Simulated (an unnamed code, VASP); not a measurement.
**V2O5: VASP beside the unnamed code**

One calculation is typed for both programs; each brings its own data sets. How far apart do they land? The cell is taken from a series of runs on this material, whose earlier steps may have relaxed, scaled, displaced or heated it; both programs get it as it stands.

Main program and level: unnamed code; plane waves, with VASP 6.6.1 beside it; PBE with D4.

## (1) The structure

Symmetry: P2_1/m, No. 11, monoclinic system. Conventional cell: a = 6.287 Å, b = 3.554 Å, c = 7.217 Å, α = 90.00°, β = 90.14°, γ = 90.00°. V has 5 O at 1.58 to 2.03 Å nearest. Nearest to V lie 4 O at 1.64 to 1.87 Å. O has 2 V at 1.88 Å nearest. Nearest to O lie 2 V at 1.73 to 1.86 Å. Nearest to O lie 2 V at 1.64 to 2.03 Å. O has 2 V at 1.87 Å nearest. Farther neighbours and most contacts between anions are not listed.

## (2) the unnamed code: relaxation of cell and atoms, PBE with D4

The unnamed code runs on its default PAW (the set named soft_2) files.

The relaxed volume is the usual yardstick between codes: in a stiff, nearly cubic crystal its relative difference is about their pressure difference at one cell divided by the bulk modulus.

input.yaml reads:

```yaml
crystal:
  lattice:
    - [6.2872761111, 0.0, 0.0]
    - [0.0, 3.55392596, 0.0]
    - [-0.0175304787, 0.0, 7.2173975966]
  atoms:
    - { symbol: V, position: [0.74177789, 0.25, 0.72448814] }
    - { symbol: V, position: [0.25822211, 0.75, 0.27551186] }
    - { symbol: V, position: [0.19493061, 0.25, 0.90275991] }
    - { symbol: V, position: [0.80506939, 0.75, 0.09724009] }
    - { symbol: O, position: [0.74034582, 0.75, 0.80873941] }
    - { symbol: O, position: [0.25965418, 0.25, 0.19126059] }
    - { symbol: O, position: [0.03741924, 0.25, 0.70517152] }
    - { symbol: O, position: [0.96258076, 0.75, 0.29482848] }
    - { symbol: O, position: [0.4408945, 0.25, 0.82624878] }
    - { symbol: O, position: [0.5591055, 0.75, 0.17375122] }
    - { symbol: O, position: [0.14565751, 0.75, 0.96887018] }
    - { symbol: O, position: [0.67985511, 0.25, 0.51178792] }
    - { symbol: O, position: [0.32014489, 0.75, 0.48821208] }
    - { symbol: O, position: [0.85434249, 0.25, 0.03112982] }
kpoints:
  mp_grid: { grid: [4, 6, 4] }
hamiltonian:
  xc: pbe
  dispersion: d4
scf:
  occupations: { method: gaussian, width: 0.02 }
output:
  forces: true
  stress: true
  eigenvalues: true
relax:
  adjacent_minimum: "off"
  f_tol: 0.005
  max_steps: 60
  cell: { stress_tol: 0.03 }
```

Command:

```sh
$ dft run input.yaml --threads 8 --pin off --max-ram 16384MiB --backend cpu --events-out ev --progress --plain --runs-dir out
```

Numbers of over 12 decimals in the logs are rounded to 6 here.

The program printed:

```text
Engine: dft, aarch64-unknown-linux-gnu
Pseudopotentials: kind: paw
Pseudopotential: V, paw, valence charge 13, recommended cutoff 420 eV (normal), V.paw
Pseudopotential: O, paw, valence charge 6, recommended cutoff 420 eV (normal), O.paw
Functional definition: PBE
  parameter kappa = 0.804
  parameter beta = 0.066725
  exchange = pbe_x(kappa = kappa, mu = beta*pi^2/3)
  correlation = pbe_c(beta = beta)
Crystal: 14 atoms, lattice volume = 161.269 Å³
Basis set: ecut = 420 eV, 3121 PW (Γ), exchange–correlation on 90×48×100 points (8 copies of the dense FFT grid, shifted against one another)
Bands: 70, of which v1, the nominal top of the filled ones, is band 56 counted from 1 (55 counted from 0)
Symmetry: 4 space group operations
Space group: P21/m (ITA 11), of the structure as read, at distance tolerance 5.4e-5 Å
k-points: 40 of 96
Non-local potential: V, projectors of the file, l = 0: 3, l = 1: 2, l = 2: 3, l = 3: 1
Non-local potential: O, projectors of the file, l = 0: 2, l = 1: 2, l = 2: 1
PAW form: soft (Blöchl's): semilocal exchange-correlation on the pseudo side does not see the compensation charge
PAW one-centre angular grid: V, 590 points (default); XC on 64 Gauss nodes
PAW one-centre angular grid: O, 110 points (default); XC on 64 Gauss nodes
Initial density: superposition of atomic densities (neutral atoms: chi_scale 0, normalization atom), corrected by the library's trained network
Initial wavefunctions: pseudopotential atomic-orbital guess
Functional: x = pbe(κ = 0.804, μ = 0.219515), c = pbe(β = 0.066725)
SCF iter   1: F=—  HF=-17333.363954 eV  |F-HF|=—  |Δ(HF+E_count)|=         —  Δρ=9.19e-3  dr2=1.28e-1  ethr=1.77e-3  ⟨swp⟩=5.3  Hψ=9465  notcnv=0  defer=52
preconditioner: auto → Resta (q_TF=auto, 2.567 Å⁻¹)  ε∞=8.7  [insulator: Δε(μ)=1.504 eV  Ē_g=9.439 eV  σ=0.020 eV  W_gap=1.00  n_scr=42 (ndim 8)  ℏωp=26.2 eV  f_vac=0.121  D(μ)=0.00/eV (n_scr^D=0)  ε∞_Penn≈8.7]
SCF iter   2: F=—  HF=-17333.352333 eV  |F-HF|=—  |Δ(HF+E_count)|=   1.16e-2  Δρ=5.84e-3  dr2=3.69e-2  ethr=1.14e-4  ⟨swp⟩=2.9  Hψ=4987  notcnv=0  defer=317
SCF iter   3: F=—  HF=-17333.349613 eV  |F-HF|=—  |Δ(HF+E_count)|=   2.72e-3  Δρ=3.48e-3  dr2=2.06e-2  ethr=3.29e-5  ⟨swp⟩=2.1  Hψ=3967  notcnv=0  defer=317
SCF iter   4: F=—  HF=-17333.348612 eV  |F-HF|=—  |Δ(HF+E_count)|=   1.00e-3  Δρ=1.85e-3  dr2=6.05e-3  ethr=1.84e-5  ⟨swp⟩=2.0  Hψ=3812  notcnv=0  defer=317
SCF iter   5: F=—  HF=-17333.348017 eV  |F-HF|=—  |Δ(HF+E_count)|=   5.96e-4  Δρ=5.93e-4  dr2=9.07e-4  ethr=5.40e-6  ⟨swp⟩=2.0  Hψ=3684  notcnv=0  defer=317
SCF iter   6: F=—  HF=-17333.348039 eV  |F-HF|=—  |Δ(HF+E_count)|=   2.28e-5  Δρ=4.74e-4  dr2=4.10e-4  ethr=8.09e-7  ⟨swp⟩=2.0  Hψ=3643  notcnv=0  defer=317
SCF iter   7: F=—  HF=-17333.348035 eV  |F-HF|=—  |Δ(HF+E_count)|=   4.65e-6  Δρ=1.64e-4  dr2=6.91e-5  ethr=3.66e-7  ⟨swp⟩=2.0  Hψ=3408  notcnv=0  defer=317
SCF iter   8: F=—  HF=-17333.348058 eV  |F-HF|=—  |Δ(HF+E_count)|=   2.34e-5  Δρ=7.83e-5  dr2=1.09e-5  ethr=6.17e-8  ⟨swp⟩=2.0  Hψ=3772  notcnv=0  defer=317
SCF iter   9: F=—  HF=-17333.348062 eV  |F-HF|=—  |Δ(HF+E_count)|=   3.97e-6  Δρ=4.26e-5  dr2=4.12e-6  ethr=9.72e-9  ⟨swp⟩=2.0  Hψ=3683  notcnv=0  defer=317
SCF iter  10: F=—  HF=-17333.348063 eV  |F-HF|=—  |Δ(HF+E_count)|=   1.17e-6  Δρ=2.07e-5  dr2=7.23e-7  ethr=3.68e-9  ⟨swp⟩=2.0  Hψ=3632  notcnv=0  defer=317
SCF iter  11: F=—  HF=-17333.348064 eV  |F-HF|=—  |Δ(HF+E_count)|=   2.37e-7  Δρ=9.95e-6  dr2=1.81e-7  ethr=6.46e-10  ⟨swp⟩=2.0  Hψ=3865  notcnv=0  defer=317
SCF iter  12: F=-17333.348064 eV  HF=-17333.348064 eV  |F-HF|=2.56e-8  |Δ(HF+E_count)|=   5.07e-8  Δρ=6.47e-6  dr2=6.42e-8  ethr=8.93e-11  ⟨swp⟩=9.0  Hψ=10735  notcnv=0
SCF 1 converged in 12 iterations: F = -17333.348064 eV  dr2 = 6.42e-8
  greatest PAW one-centre occupation: 1.000 electrons in one spin orbital (limit 2), on the V atom at site 3 (counted from 0), in its partial waves of l = 0
relax step   1: F+E_penalty+E_count = -17333.34806357 eV  Δ(F+E_penalty+E_count) = +0.000e0 eV  max|allowed force component| = 6.602e-1 eV/Å  Δτ_max = 0.0000 Å  P = +0.057 GPa  Ω = 161.269 Å³  (12 SCF iters, dr2 threshold 1.00e-7 eV, accepted)
[...]
relax step  18: F+E_penalty+E_count = -17333.37073015 eV  Δ(F+E_penalty+E_count) = +8.738e-4 eV  max|allowed force component| = 2.244e-3 eV/Å  Δτ_max = 0.0037 Å  P = +0.000 GPa  Ω = 163.818 Å³  energy of the carried Pulay correction = -9.166e-4 eV  (9 SCF iters, dr2 threshold 8.50e-9 eV, accepted)
[...]
relax step  19: F+E_penalty+E_count = -17333.37162292 eV  Δ(F+E_penalty+E_count) = -8.928e-4 eV  max|allowed force component| = 2.238e-3 eV/Å  Δτ_max = 0.0000 Å  P = +0.006 GPa  Ω = 163.818 Å³  stress off target by 1.97e-2 GPa  SCF on the basis re-selected at this cell (its energy is not comparable with the rows above)  (8 SCF iters)
basis re-selected at this cell: Δ(F+E_penalty+E_count) = -8.928e-4 eV, ΔP = +0.005 GPa vs the last step (what re-selecting the basis moved, of the pressure what is left beyond the Pulay correction that the steps carried, after the strain that the cell walked since its last selection, with what the two solves' SCF thresholds leave and, on support functions, any second-order correction that the steps lacked; it is no m [...]
SCF converged after 8 iterations
Free energy (F): -17333.371623 eV
Harris-Foulkes:  -17333.371623 eV  (|F-HF|=1.46e-11)
Internal energy: -17333.371623 eV  (E = F + TS)
E sigma→0 (E₀):  -17333.371623 eV
Fermi energy:    6.159435 eV
--- Per-component energies (eV) ---
  E_band       = -1296.576799
  E_kinetic    = 3086.607697
  E_local      = -10753.308822  (includes V_loc(G=0)·N_el)
  E_nonlocal   = 273.872152
  E_hartree    = 4408.280595
  E_xc         = -1255.520659
  E_vxc        = -1596.991379  (∫ρ·V_xc dr)
  E_paw        = -6015.600604  (= ΣΔE_a)
  E_vpaw       = -1123.342973  (= ΣTr[D̂ρ^β])
  E_aug_tail   = 0.025016  (compensation charges beyond the density's cutoff)
  E_ewald      = -7075.280459
  E_disp       = -2.446539  (pairwise vdW)
  E_smearing   = -0.000000  (= −TS)
  E_closure    = -0.000000  (closes the sum)
  Σ components = -17333.371623   (vs F -17333.371623, Δ=0.00e0)
--- Forces (eV/Å), atoms counted from 1 ---
  atom   1  V     -0.00071708    -0.00000000     0.00079220
  atom   2  V      0.00071708     0.00000000    -0.00079220
  atom   3  V     -0.00223838    -0.00000000     0.00134416
  atom   4  V      0.00223838     0.00000000    -0.00134416
  atom   5  O      0.00019881     0.00000000     0.00009196
  atom   6  O     -0.00019881    -0.00000000    -0.00009196
  atom   7  O      0.00062028     0.00000000     0.00017958
  atom   8  O     -0.00062028    -0.00000000    -0.00017958
  atom   9  O      0.00075543    -0.00000000    -0.00046118
  atom  10  O     -0.00075543     0.00000000     0.00046118
  atom  11  O     -0.00022045    -0.00000000    -0.00029501
  atom  12  O      0.00025707    -0.00000000    -0.00039011
  atom  13  O     -0.00025707     0.00000000     0.00039011
  atom  14  O      0.00022045     0.00000000     0.00029501
  max |Σ_I F_I| component: 1.90e-19 eV/Å
--- Stress (GPa, compression-positive) ---
        0.001111       0.000000       0.001829
        0.000000      -0.004113      -0.000000
        0.001829      -0.000000       0.019546
  P = ⅓ Tr σ = 0.0055 GPa (0.055 kbar)
--- Band table (eV; the first three rows and the last of 40) ---
  k-point 0: bands = [... 52 lower, 4.5917, 4.8287, 5.0640, 5.1209, 6.9285, 7.0399, 8.6097, 8.6423, ... 10 higher]
  k-point 1: bands = [... 52 lower, 4.5957, 4.8869, 5.0415, 5.0903, 6.9230, 7.0524, 8.6007, 8.6340, ... 10 higher]
  k-point 2: bands = [... 52 lower, 4.5916, 4.9827, 4.9955, 5.0323, 6.9185, 7.0639, 8.5968, 8.6277, ... 10 higher]
  k-point 39: bands = [... 52 lower, 4.5726, 4.5726, 5.4002, 5.4002, 8.0078, 8.0078, 8.3665, 8.3665, ... 10 higher]
--- Relaxed structure (16 steps of the walk, 15 accepted, 3 SCFs on fresh bases) ---
  F+E_penalty+E_count = -17333.37162292 eV   max|allowed force component| = 2.238e-3 eV/Å   (the final SCF, on the basis selected at the relaxed cell)
  cell:  # Å, volume = 163.8183 Å³
    - [6.322652, -1.6128626316217441e-18, 0.011180]
    - [-9.116816686823676e-19, 3.542141, 1.915060997089763e-18]
    - [-0.00479469, 3.893648604264134e-18, 7.314706]
  atoms:
    - { symbol: V, position: [0.744868, 0.25, 0.725285] }
    - { symbol: V, position: [0.255132, 0.75, 0.274715] }
    - { symbol: V, position: [0.196850, 0.25, 0.900578] }
    - { symbol: V, position: [0.803150, 0.75, 0.099422] }
    - { symbol: O, position: [0.739403, 0.75, 0.810360] }
    - { symbol: O, position: [0.260597, 0.25, 0.189640] }
    - { symbol: O, position: [0.038279, 0.25, 0.706943] }
    - { symbol: O, position: [0.961721, 0.75, 0.293057] }
    - { symbol: O, position: [0.439530, 0.25, 0.824113] }
    - { symbol: O, position: [0.560470, 0.75, 0.175887] }
    - { symbol: O, position: [0.147784, 0.75, 0.966474] }
    - { symbol: O, position: [0.683085, 0.25, 0.517295] }
    - { symbol: O, position: [0.316915, 0.75, 0.482705] }
    - { symbol: O, position: [0.852216, 0.25, 0.033526] }
```

It took 80 s on 8 threads of Arm Neoverse V2, shared host; peak memory 1.1 GiB.

(Continued in part 2 of 2.)

[Lines on the potential files, build, host, timing and source positions are cut from VASP's logs without a mark.]

[Logs are printed without paths, hosts, clocks, repeated set-up lines and the standing remarks that a program may print on its own settings, such as how far it seeks lower states.]

[Hosts, paths, dates, database ids (printed as entryN), source tags and the programs' standing remarks are cut or masked in the printed files.]

[VASP runs that did not converge can be left out without a line of their own.]
